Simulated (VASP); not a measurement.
**AuCl under changes of volume**

One of the cells (34.416 Å³/atom); the others are scaled copies at fixed shape and fractional positions:

```
CELL_PARAMETERS angstrom
3.83982 -2.26332 0.00000
3.83982 2.26332 0.00000
-3.66227 0.00000 3.96012
ATOMIC_POSITIONS crystal
Au 0.89688 0.89688 0.99613
Cl 0.29312 0.29312 0.94387
```

The cell comes from a database or a generator and needn't be the stable form of this composition.

| Property | Result |
| --- | --- |
| Program | VASP 6.6.1 |
| Functional | PBE |
| Potentials or basis | VASP PAW PBE potentials, release 64 (Au, Cl) |
| Cutoff | 520 eV |
| k mesh | 8 × 8 × 7 |
| Occupations | fermi-dirac, width 0.05 eV |
| Spin | no spin polarisation |

```tsv
volume (Å³/atom)	energy over the lowest point (meV/atom)	pressure (GPa)	gap on the mesh (eV)	largest force (eV/Å)
31.717	?	?	?	?
32.392	1.92	0.8	1.36	0.097
33.067	0.00	0.1	1.32	0.033
34.416	4.15	-1.1	1.24	0.084
35.091	9.60	-1.6	1.20	0.133
35.766	16.94	-2.0	1.17	0.177
```

What does the run at 31.717 Å³/atom give?

Energy over the lowest point 6.98 meV/atom; pressure 1.5 GPa; gap on the mesh 1.41 eV; largest force 0.169 eV/Å.

Worked out: A Birch-Murnaghan fit of order 3 (a polynomial in V^(-2/3)) to the other rows has its minimum at 33.18 Å³/atom with B0 = V·E''(V) = 32 GPa and B' = 5.3 at fixed shape and positions, which overstates the stiffness. It gives 6.99 meV/atom at 31.717 Å³/atom, against the run's 6.98, and -dE/dV = 1.6 GPa, against 1.5. A straight line through the other rows of the gap, of slope -1.95 eV per unit of ln V, extrapolates to 1.40 eV, against the run's 1.41.

Energies are extrapolated to zero smearing.

Caveats: spin-orbit coupling is left out, which moves the levels of the heavy elements; an odd mesh through Γ misses points on the zone boundary, where band edges often lie; this functional lacks dispersion, which binds the layers, so the pressure and a relaxed spacing across them are unreliable.

Run times: 6 timed runs behind this (PBE equation of state; inputs of 2 atoms) needed 58 to 78 s of wall time each (median 66 s), on one MPI rank of Intel Xeon Platinum 8559C (Emerald Rapids). Launch command: `mpirun -np 1 vasp_std > vasp.out`. The hosts were shared with other jobs.
